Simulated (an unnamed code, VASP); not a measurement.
## Sr (Strontium): VASP beside the unnamed code

Wanted: the spread between two codes on one cell, functional and k mesh.

Main program and level: unnamed code; plane waves, with VASP 6.6.1 beside it; single point at PBE and band structure at PBE.

## Step 1: The starting structure

It takes space group Fm-3m (No. 225, cubic). Conventional cell: a = 6.085 Å, b = 6.085 Å, c = 6.085 Å, α = 90.00°, β = 90.00°, γ = 90.00°. Nearest to Sr lie 12 Sr at 4.30 Å.

## Step 2: VASP: single point, PBE

With cell and atoms fixed, the geometry can't cause a difference; cores, projectors, grids and the points listed under the comparison can.

Lines of VASP's logs that name or quote its potential files are left out.

Input file INCAR:

```
SYSTEM = Sr
PREC = Accurate
ENCUT = 400
EDIFF = 1E-06
NELM = 100
ISMEAR = -1
SIGMA = 0.05
LREAL = .FALSE.
ALGO = Normal
GGA = PE
NBANDS = 11
LORBIT = 11
LWAVE = .FALSE.
LCHARG = .FALSE.
KPAR = 2
ISIF = 2
```

Input file POSCAR:

```
Sr
1.0
    0.0000000000      3.0423500000      3.0423500000
    3.0423500000      0.0000000000      3.0423500000
    3.0423500000      3.0423500000      0.0000000000
Sr
1
Direct
    0.0000000000      0.0000000000      0.0000000000
```

Input file KPOINTS:

```
Automatic mesh
0
Gamma
6 6 6
0 0 0
```

The projector-augmented-wave data sets are Sr_sv (PBE family, release 64).

On the command line:

```sh
mpirun -np 2 vasp_std
```

Numbers of over 12 decimals in the logs are rounded to 6 here.

Output:

```text
[banner, memory and clock lines left out]
running    2 mpi-ranks, on    1 nodes
 distrk:  each k-point on    1 cores,    2 groups
 distr:  one band on    1 cores,    1 groups

 POSCAR found type information on POSCAR Sr
 POSCAR found :  1 types and       1 ions
 LDA part: xc-table for (Slater+PW92), standard interpolation
 POSCAR, INCAR and KPOINTS ok, starting setup
 FFT: planning ... GRIDC
 FFT: planning ... GRID_SOFT
 FFT: planning ... GRID
 WAVECAR not read
 entering main loop
       N       E                     dE             d eps       ncg     rms          rms(c)
DAV:   1     0.308014807904E+02    0.30801E+02   -0.42301E+03   352   0.647E+02
DAV:   2    -0.199931980378E+00   -0.31001E+02   -0.30467E+02   428   0.138E+02
DAV:   3    -0.155074459036E+01   -0.13508E+01   -0.13326E+01   510   0.217E+01
DAV:   4    -0.161735318489E+01   -0.66609E-01   -0.66424E-01   459   0.438E+00
DAV:   5    -0.161866395956E+01   -0.13108E-02   -0.13107E-02   493   0.511E-01    0.111E+01
DAV:   6    -0.161948918322E+01   -0.82522E-03   -0.67067E-03   400   0.897E-01    0.627E+00
DAV:   7    -0.162034914661E+01   -0.85996E-03   -0.11316E-02   388   0.115E+00    0.285E-01
DAV:   8    -0.162033321939E+01    0.15927E-04   -0.14427E-03   557   0.210E-01    0.765E-02
DAV:   9    -0.162035083736E+01   -0.17618E-04   -0.11525E-05   418   0.330E-02    0.293E-02
DAV:  10    -0.162036848590E+01   -0.17649E-04   -0.55214E-06   428   0.200E-02    0.420E-03
DAV:  11    -0.162036734168E+01    0.11442E-05   -0.40987E-07   302   0.493E-03    0.257E-03
DAV:  12    -0.162036718437E+01    0.15732E-06   -0.52479E-08   226   0.177E-03
   1 F= -.16203672E+01 E0= -.16105883E+01  d E =-.195577E-01
```

From OUTCAR (step 2):

```text
ion  position               nearest neighbor table
   1  0.000  0.000  0.000-

  LATTYP: Found a face centered cubic cell.
 ALAT       =     6.0847000000

 Subroutine GETGRP returns: Found 48 space group operations
 (whereof 48 operations were pure point group operations)

The static configuration has the point symmetry O_h .

 Found     16 irreducible k-points:

   k-points           NKPTS =     16   k-points in BZ     NKDIM =     16   number of bands    NBANDS=     11

   dimension x,y,z NGX =    28 NGY =   28 NGZ =   28
   dimension x,y,z NGXF=    56 NGYF=   56 NGZF=   56

   ENCUT  =  400.0 eV  29.40 Ry    5.42 a.u.   7.02  7.02  7.02*2*pi/ulx,y,z

   NELECT =      10.0000    total number of electrons

 k-points in reciprocal lattice and weights: Automatic mesh
   0.00000000  0.00000000  0.00000000       0.005
   0.16666667  0.00000000  0.00000000       0.037
   0.33333333  0.00000000  0.00000000       0.037
   0.50000000  0.00000000  0.00000000       0.019
   0.16666667  0.16666667  0.00000000       0.028
   0.33333333  0.16666667  0.00000000       0.111
   0.50000000  0.16666667  0.00000000       0.111
  -0.33333333  0.16666667  0.00000000       0.111
  -0.16666667  0.16666667  0.00000000       0.056
[...]
-0.33333333  0.33333333  0.16666667       0.111
  -0.33333333  0.50000000  0.16666667       0.056

 average (electrostatic) potential at core
       1 -41.1443

 E-fermi :   1.4991

 k-point     1 :       0.0000    0.0000    0.0000
  band No.  band energies     occupation
      1     -35.1537      2.00000
      2     -17.0445      2.00000
      3     -17.0445      2.00000
      4     -17.0445      2.00000
      5      -2.1067      2.00000
      6       3.8244      0.00000
      7       3.8244      0.00000
      8       3.8244      0.00000
      9       5.2551      0.00000
     10       5.2551      0.00000
    ...

 k-point     2 :       0.1667    0.0000    0.0000
  band No.  band energies     occupation
      1     -35.1506      2.00000
      2     -17.0903      2.00000
      3     -17.0507      2.00000
      4     -17.0507      2.00000
      5      -1.6794      2.00000
      6       3.2445      0.00000
      7       3.9765      0.00000
      8       3.9765      0.00000
      9       5.0886      0.00000
     10       5.0886      0.00000
    ...

 k-point     3 :       0.3333    0.0000    0.0000
  band No.  band energies     occupation
      1     -35.1444      2.00000
      2     -17.1800      2.00000
      3     -17.0631      2.00000
      4     -17.0631      2.00000
      5      -0.5692      2.00000
      6       2.2679      0.00000
      7       3.8426      0.00000
      8       3.8426      0.00000
      9       5.5935      0.00000
     10       5.5935      0.00000
    ...

  Total       -0.1052859     -0.1052859     -0.1052859     -0.0000000      0.0000000     -0.0000000
  in kB       -2.9951818     -2.9951818     -2.9951818     -0.0000000      0.0000000     -0.0000000
  external PRESSURE =      -2.9951818 kB  Pullay stress =       0.0000000 kB

  energy-cutoff  :      400.00
  volume of cell :       56.32
      direct lattice vectors                 reciprocal lattice vectors
     0.000000000  3.042350000  3.042350000    -0.164346640  0.164346640  0.164346640
     3.042350000  0.000000000  3.042350000     0.164346640 -0.164346640  0.164346640
     3.042350000  3.042350000  0.000000000     0.164346640  0.164346640 -0.164346640

 POSITION                                       TOTAL-FORCE (eV/Angst)
 -----------------------------------------------------------------------------------
      0.00000      0.00000      0.00000         0.000000     -0.000000     -0.000000
 -----------------------------------------------------------------------------------
    total drift:                               -0.000000     -0.000000     -0.000000

  FREE ENERGIE OF THE ION-ELECTRON SYSTEM (eV)
  ---------------------------------------------------
  free  energy   TOTEN  =        -1.6203671844 eV

  energy  without entropy=       -1.6008094773  energy(sigma->0) =       -1.61058833

 total charge
# of ion       s       p       d       tot
------------------------------------------
    1        2.062   5.708   0.129   7.900

[... 3 further parts left out ...]
```

The gap is under twice the smearing width, so the edge states are partly filled and the run can't tell a small gap from a semimetal.

## Step 3: unnamed code: single point, PBE

The unnamed code runs on its default PAW (the set named soft_2) files.

The same cell, functional, mesh and smearing now go to the unnamed code, which takes its cutoff from its data sets.

Input file input.yaml:

```yaml
crystal:
  lattice:
    - [0.0, 3.04235, 3.04235]
    - [3.04235, 0.0, 3.04235]
    - [3.04235, 3.04235, 0.0]
  atoms:
    - { symbol: Sr, position: [0.0, 0.0, 0.0] }
hamiltonian:
  xc: pbe
  pseudopotentials: { kind: paw }
kpoints:
  mp_grid: { grid: [6, 6, 6] }
scf:
  occupations: { method: fermi_dirac, width: 0.05 }
  n_extra_bands: 4
output:
  forces: true
  stress: true
  eigenvalues: true
  write_density: true
  write_potential: true
  elf: true
  volumetric_format: npy
```

On the command line:

```sh
dft run input.yaml --threads 2 --pin off --max-ram 4608MiB --backend cpu --events-out ev --progress --plain --runs-dir out
```

Output:

```text
scf.n_extra_bands = 4 over 5 filled bands (N_el = 10.0): the run solves 9 bands
Engine: dft, aarch64-unknown-linux-gnu
Pseudopotentials: kind: paw
Pseudopotential: Sr, paw, valence charge 10, recommended cutoff 420 eV (normal), Sr.paw
Functional definition: PBE
  parameter kappa = 0.804
  parameter beta = 0.066725
  exchange = pbe_x(kappa = kappa, mu = beta*pi^2/3)
  correlation = pbe_c(beta = beta)
Crystal: 1 atoms, lattice volume = 56.319 Å³
Basis set: ecut = 420 eV, 1067 PW (Γ), exchange–correlation on 60×60×60 points (8 copies of the dense FFT grid, shifted against one another)
Bands: 9, of which v1, the nominal top of the filled ones, is band 5 counted from 1 (4 counted from 0)
Symmetry: 48 space group operations
Space group: Fm-3m (ITA 225), of the structure as read, at distance tolerance 3.8e-5 Å
k-points: 16 of 216
Non-local potential: Sr, projectors of the file, l = 0: 3, l = 1: 2, l = 2: 2
PAW form: soft (Blöchl's): semilocal exchange-correlation on the pseudo side does not see the compensation charge
PAW one-centre angular grid: Sr, 110 points (default); XC on 64 Gauss nodes
Initial density: superposition of atomic densities (neutral atoms: chi_scale 0, normalization atom), corrected by the library's trained network
Initial wavefunctions: pseudopotential atomic-orbital guess
Functional: x = pbe(κ = 0.804, μ = 0.219515), c = pbe(β = 0.066725)
SCF iter   1: F=—  HF=-3544.203989 eV  |F-HF|=—  |Δ(HF+E_count)|=         —  Δρ=6.94e-4  dr2=2.72e-4  ethr=1.77e-3  ⟨swp⟩=7.0  Hψ=1252  notcnv=0
preconditioner: auto → none  [metal: Δε(μ)=0.036 eV  Ē_g=3.437 eV  σ=0.050 eV  W_gap=0.18  n_scr=8 (ndim 8)  ℏωp=7.0 eV  f_vac=0.000  D(μ)=2.62/eV (n_scr^D=14)  sad-step TF]
SCF iter   2: F=—  HF=-3544.204579 eV  |F-HF|=—  |Δ(HF+E_count)|=   5.91e-4  Δρ=3.87e-4  dr2=1.13e-4  ethr=2.72e-6  ⟨swp⟩=3.7  Hψ=424  notcnv=0
SCF iter   3: F=—  HF=-3544.204628 eV  |F-HF|=—  |Δ(HF+E_count)|=   4.86e-5  Δρ=1.45e-4  dr2=1.03e-5  ethr=1.13e-6  ⟨swp⟩=1.0  Hψ=144  notcnv=0
SCF iter   4: F=—  HF=-3544.204624 eV  |F-HF|=—  |Δ(HF+E_count)|=   3.46e-6  Δρ=7.12e-5  dr2=1.12e-6  ethr=1.03e-7  ⟨swp⟩=2.1  Hψ=188  notcnv=0
iter 5 did not close the SCF: its close was put off for the readings that it lacked (scf_convergence_deferred on its scf_iter line)
SCF iter   5: F=-3544.204624 eV  HF=-3544.204624 eV  |F-HF|=1.05e-8  |Δ(HF+E_count)|=   2.24e-9  Δρ=1.24e-5  dr2=3.06e-8  ethr=1.12e-8  ⟨swp⟩=2.0  Hψ=173  notcnv=0
SCF iter   6: F=-3544.204624 eV  HF=-3544.204624 eV  |F-HF|=4.55e-13  |Δ(HF+E_count)|=   7.49e-9  Δρ=8.09e-7  dr2=1.48e-10  ethr=3.06e-10  ⟨swp⟩=7.1  Hψ=1015  notcnv=0
SCF 1 converged in 6 iterations: F = -3544.204624 eV  dr2 = 1.48e-10
  greatest PAW one-centre occupation: 0.988 electrons in one spin orbital (limit 2), on the Sr atom at site 0 (counted from 0), in its partial waves of l = 0
SCF converged after 6 iterations
Free energy (F): -3544.204624 eV
Harris-Foulkes:  -3544.204624 eV  (|F-HF|=4.55e-13)
Internal energy: -3544.184949 eV  (E = F + TS)
E sigma→0 (E₀):  -3544.194787 eV
Entropy (-TS):   -0.019675 eV (-19.675 meV/atom)
Fermi energy:    4.904022 eV
--- Per-component energies (eV) ---
  E_band       = -138.157590
  E_kinetic    = 241.306694
  E_local      = -777.428841  (includes V_loc(G=0)·N_el)
  E_nonlocal   = 202.797550
  E_hartree    = 197.503122
  E_xc         = -171.144098
  E_vxc        = -159.136098  (∫ρ·V_xc dr)
  E_paw        = -2694.707924  (= ΣΔE_a)
  E_vpaw       = -40.702939  (= ΣTr[D̂ρ^β])
  E_aug_tail   = -0.000001  (compensation charges beyond the density's cutoff)
  E_ewald      = -542.511450
  E_smearing   = -0.019675  (= −TS)
  E_closure    = 0.000000  (closes the sum)
  Σ components = -3544.204624   (vs F -3544.204624, Δ=0.00e0)
--- Forces (eV/Å), atoms counted from 1 ---
  atom   1  Sr     0.00000000     0.00000000    -0.00000000
  max |Σ_I F_I| component: 2.05e-32 eV/Å
--- Stress (GPa, compression-positive) ---
       -0.286133      -0.000000      -0.000000
       -0.000000      -0.286133       0.000000
       -0.000000      -0.000000      -0.286133
  P = ⅓ Tr σ = -0.2861 GPa (-2.861 kbar)
--- Band table (eV; the first three rows and the last of 16) ---
  k-point 0: bands = ["-31.7180", "-13.6120", "-13.6120", "-13.6120", "1.2997", "7.2368", "7.2368", "7.2368", "8.6691"]
  k-point 1: bands = ["-31.7149", "-13.6580", "-13.6183", "-13.6183", "1.7269", "6.6523", "7.3878", "7.3878", "8.5000"]
  k-point 2: bands = ["-31.7087", "-13.7481", "-13.6307", "-13.6307", "2.8366", "5.6722", "7.2541", "7.2541", "9.0032"]
  k-point 15: bands = ["-31.7015", "-13.7560", "-13.7041", "-13.6792", "4.7574", "5.3919", "5.6962", "7.5991", "9.9809"]
```

It took 1 s on 2 threads of Arm Neoverse N1, shared host; peak memory 0.26 GiB; 1.5 s of CPU time.

The run ends at a pressure of -0.29 GPa.

## Step 4: Comparison

Known differences besides the PAW data sets themselves: the cutoff is 420 eV in the unnamed code and 400 eV in VASP; VASP leaves aspherical gradient terms in its spheres out (LASPH is not set), the unnamed code keeps them. Total energies have different zeros and are not compared.

Both answers:

```csv
quantity,unnamed code,VASP,difference
pressure (GPa),-0.29,-0.30,+0.01
```

## Step 5: VASP: band structure, PBE

The same path points are solved in both programs, so levels can be compared one by one. The cell compared in this pair holds 58.57 Å³, against 56.32 Å³ for the pair before.

INCAR: that of step 2 with these lines changed.

```diff
@@ -10,3 +10,3 @@
 GGA = PE
-NBANDS = 11
+NBANDS = 16
 LORBIT = 11
@@ -15,2 +15 @@
 KPAR = 2
-ISIF = 2
```

Input file POSCAR:

```
Sr
1.0
    0.0000000000      3.0823855122      3.0823855122
    3.0823855122      0.0000000000      3.0823855122
    3.0823855122      3.0823855122      0.0000000000
Sr
1
Direct
    0.0000000000      0.0000000000      0.0000000000
```

Input file KPOINTS:

```
Automatic mesh
0
Gamma
11 11 11
0 0 0
```

Input file KPOINTS_OPT:

```
Line mode
16
Line-mode
Reciprocal
  0.00000000   0.00000000   0.00000000 GAMMA
  0.50000000   0.00000000   0.50000000 X

  0.50000000   0.00000000   0.50000000 X
  0.50000000   0.25000000   0.75000000 W

  0.50000000   0.25000000   0.75000000 W
  0.37500000   0.37500000   0.75000000 K

  0.37500000   0.37500000   0.75000000 K
  0.00000000   0.00000000   0.00000000 GAMMA

  0.00000000   0.00000000   0.00000000 GAMMA
  0.50000000   0.50000000   0.50000000 L

  0.50000000   0.50000000   0.50000000 L
  0.62500000   0.25000000   0.62500000 U

  0.62500000   0.25000000   0.62500000 U
  0.50000000   0.25000000   0.75000000 W

  0.50000000   0.25000000   0.75000000 W
  0.50000000   0.50000000   0.50000000 L

  0.50000000   0.50000000   0.50000000 L
  0.37500000   0.37500000   0.75000000 K

  0.62500000   0.25000000   0.62500000 U
  0.50000000   0.00000000   0.50000000 X
```

On the command line:

```sh
mpirun -np 2 vasp_std
```

Output:

```text
[... set-up lines as in an earlier step ...]
 entering main loop
       N       E                     dE             d eps       ncg     rms          rms(c)
DAV:   1     0.275334179320E+02    0.27533E+02   -0.38817E+03  1808   0.437E+02
DAV:   2    -0.485462774153E+00   -0.28019E+02   -0.27317E+02  2416   0.107E+02
DAV:   3    -0.161087621555E+01   -0.11254E+01   -0.11173E+01  2472   0.145E+01
DAV:   4    -0.163159175535E+01   -0.20716E-01   -0.20701E-01  2384   0.167E+00
[...]
DAV:   9    -0.163482701305E+01   -0.22778E-04   -0.16781E-05  2000   0.243E-02    0.250E-02
DAV:  10    -0.163483797960E+01   -0.10967E-04   -0.50122E-06  2520   0.116E-02    0.283E-03
DAV:  11    -0.163483766292E+01    0.31668E-06   -0.22621E-07  1184   0.254E-03
   1 F= -.16348377E+01 E0= -.16290568E+01  d E =-.115618E-01
 Start KPOINTS_OPT (optional k-point list driver)
k-point batch [1-56\160]
       N       E                     dE             ncg
DAV:   1    -0.803125501651E+04   -0.21939E+05     1800
DAV:   2    -0.966372821799E+04   -0.16325E+04     2472
DAV:   3    -0.972614214951E+04   -0.62414E+02     2456
DAV:   4    -0.972720085095E+04   -0.10587E+01     2224
DAV:   5    -0.972721261434E+04   -0.11763E-01     2432
DAV:   6    -0.972721271978E+04   -0.10544E-03     2248
DAV:   7    -0.972721272243E+04   -0.26518E-05     1712
DAV:   8    -0.972721272253E+04   -0.10221E-06     1312
[...]
k-point batch [113-160\160]
       N       E                     dE             ncg
DAV:   1    -0.449422216525E+04   -0.20363E+05     1544
DAV:   2    -0.592478889628E+04   -0.14306E+04     2136
DAV:   3    -0.597417259314E+04   -0.49384E+02     2032
DAV:   4    -0.597558011728E+04   -0.14075E+01     2168
DAV:   5    -0.597559411087E+04   -0.13994E-01     2040
DAV:   6    -0.597559424300E+04   -0.13213E-03     2096
DAV:   7    -0.597559424562E+04   -0.26159E-05     1520
DAV:   8    -0.597559424570E+04   -0.85651E-07     1376
```

Parts of OUTCAR (step 5):

```text
  Total       -0.2577620     -0.2577620     -0.2577620      0.0000000      0.0000000     -0.0000000
  in kB       -7.0508047     -7.0508047     -7.0508047      0.0000000      0.0000000     -0.0000000
  external PRESSURE =      -7.0508047 kB  Pullay stress =       0.0000000 kB

 POSITION                                       TOTAL-FORCE (eV/Angst)
 -----------------------------------------------------------------------------------
      0.00000      0.00000      0.00000         0.000000      0.000000      0.000000
 -----------------------------------------------------------------------------------
    total drift:                               -0.000000     -0.000000     -0.000000

  FREE ENERGIE OF THE ION-ELECTRON SYSTEM (eV)
  ---------------------------------------------------
  free  energy   TOTEN  =        -1.6348376629 eV

  energy  without entropy=       -1.6232758725  energy(sigma->0) =       -1.62905677

[... 3 further parts left out ...]
[key lines of the parts left out:]
E-fermi :   1.3666
```

The run ends at a pressure of -0.71 GPa.

## Step 6: unnamed code: band structure, PBE

The same cell, functional, mesh and smearing now go to the unnamed code, which takes its cutoff from its data sets.

The cell comes out of the VASP series on this material, whose earlier steps may have relaxed, scaled or displaced it; both programs get it as it stands.

Input file input.yaml:

```yaml
crystal:
  lattice:
    - [0.0, 3.0823855122, 3.0823855122]
    - [3.0823855122, 0.0, 3.0823855122]
    - [3.0823855122, 3.0823855122, 0.0]
  atoms:
    - { symbol: Sr, position: [0.0, 0.0, 0.0] }
hamiltonian:
  xc: pbe
  pseudopotentials: { kind: paw }
kpoints:
  mp_grid: { grid: [11, 11, 11] }
  band_path:
    path:
      - [0.0, 0.0, 0.0]
      - [0.16667, 0.0, 0.16667]
      - [0.33333, 0.0, 0.33333]
      - [0.5, 0.0, 0.5]
      - [0.5, 0.08333, 0.58333]
      - [0.5, 0.18333, 0.68333]
      - [0.5, 0.25, 0.75]
      - [0.45, 0.3, 0.75]
      - [0.40833, 0.34167, 0.75]
      - [0.35, 0.35, 0.7]
      - [0.225, 0.225, 0.45]
      - [0.075, 0.075, 0.15]
      - [0.03333, 0.03333, 0.03333]
      - [0.23333, 0.23333, 0.23333]
      - [0.4, 0.4, 0.4]
      - [0.51667, 0.46667, 0.51667]
      - [0.55833, 0.38333, 0.55833]
      - [0.60833, 0.28333, 0.60833]
      - [0.60833, 0.25, 0.64167]
      - [0.55833, 0.25, 0.69167]
      - [0.51667, 0.25, 0.73333]
      - [0.5, 0.3, 0.7]
      - [0.5, 0.38333, 0.61667]
      - [0.5, 0.48333, 0.51667]
      - [0.475, 0.475, 0.55]
      - [0.425, 0.425, 0.65]
      - [0.38333, 0.38333, 0.73333]
      - [0.59167, 0.18333, 0.59167]
      - [0.55, 0.1, 0.55]
      - [0.5, 0.0, 0.5]
    npoints: 1
scf:
  occupations: { method: fermi_dirac, width: 0.05 }
  n_extra_bands: 6
output:
  forces: true
  stress: true
  eigenvalues: true
```

On the command line:

```sh
dft run input.yaml --threads 2 --pin off --max-ram 4608MiB --backend cpu --events-out ev --progress --plain --runs-dir out
```

Output:

```text
[...]
Crystal: 1 atoms, lattice volume = 58.572 Å³
Basis set: ecut = 420 eV, 1139 PW (Γ), exchange–correlation on 60×60×60 points (8 copies of the dense FFT grid, shifted against one another)
Bands: 11, of which v1, the nominal top of the filled ones, is band 5 counted from 1 (4 counted from 0)
[... 1 set-up line as in the run before ...]
[...]
k-points: 56 of 1331
[...]
k-point 0: bands = [... 1 lower, -13.9687, -13.9687, -13.9687, 1.0988, 6.9271, 6.9271, 6.9271, 8.2969, ... 2 higher]
  k-point 1: bands = [... 1 lower, -13.9814, -13.9705, -13.9705, 1.2240, 6.7316, 6.9847, 6.9847, 8.2210, ... 2 higher]
  k-point 2: bands = [... 1 lower, -14.0150, -13.9751, -13.9751, 1.5865, 6.2784, 7.0829, 7.0829, 8.1366, ... 2 higher]
  k-point 55: bands = [... 1 lower, -14.0759, -14.0674, -14.0239, 4.7269, 5.1297, 5.2892, 6.9004, 9.2701, ... 2 higher]
[key lines of the parts left out:]
SCF converged after 6 iterations
Free energy (F): -3544.219036 eV
Fermi energy:    4.639827 eV
P = ⅓ Tr σ = -0.6912 GPa (-6.912 kbar)
```

Wall time 2.5 s (2 threads); peak memory 0.29 GiB; 4.4 s of CPU time.

## Step 7: Side by side

Both answers:

```csv
quantity,unnamed code,VASP,difference
pressure (GPa),-0.69,-0.71,+0.01
```

Levels from 3 eV below to 2 eV above the Fermi level differ by 4 meV r.m.s. and 8 meV at most; each VASP level is matched to the nearest of the unnamed code, which flatters the figure a little.

## Step 8: Further runs

An all-electron run, which needs no data sets, serves as referee.

```csv
run,r.m.s. difference of levels near the Fermi level (meV)
as above,3.6
The unnamed code's all-electron LAPW method,3.6
```

The further unnamed-code run took 4.4 s on 2 threads of Arm Neoverse N1, shared host.

## Step 9: What came out

| Item | Value |
| --- | --- |
| difference in pressure (single point, PBE) | 0.013 GPa |
| r.m.s. difference of levels near the Fermi level (band structure, PBE) | 3.6 meV |

In words: The r.m.s. difference of levels near the Fermi level is 3.6 meV (band structure, PBE), within the 80 meV picked in this series as the mark of a large difference. For band structure, PBE: no further run halves the r.m.s. difference of levels near the Fermi level; only the unnamed code's side was varied. The all-electron run, which needs no data set, lies 3.6 meV from VASP, against 3.6 for the unnamed code's PAW result. Differences of this kind measure data sets and numerical settings, not the functional's error against experiment.

[Lines on the potential files, build, host, timing and source positions are cut from VASP's logs without a mark.]

[Logs are printed without paths, hosts, clocks, repeated set-up lines and the standing remarks that a program may print on its own settings, such as how far it seeks lower states.]

[Hosts, paths, dates, database ids (printed as entryN), source tags and the programs' standing remarks are cut or masked in the printed files.]
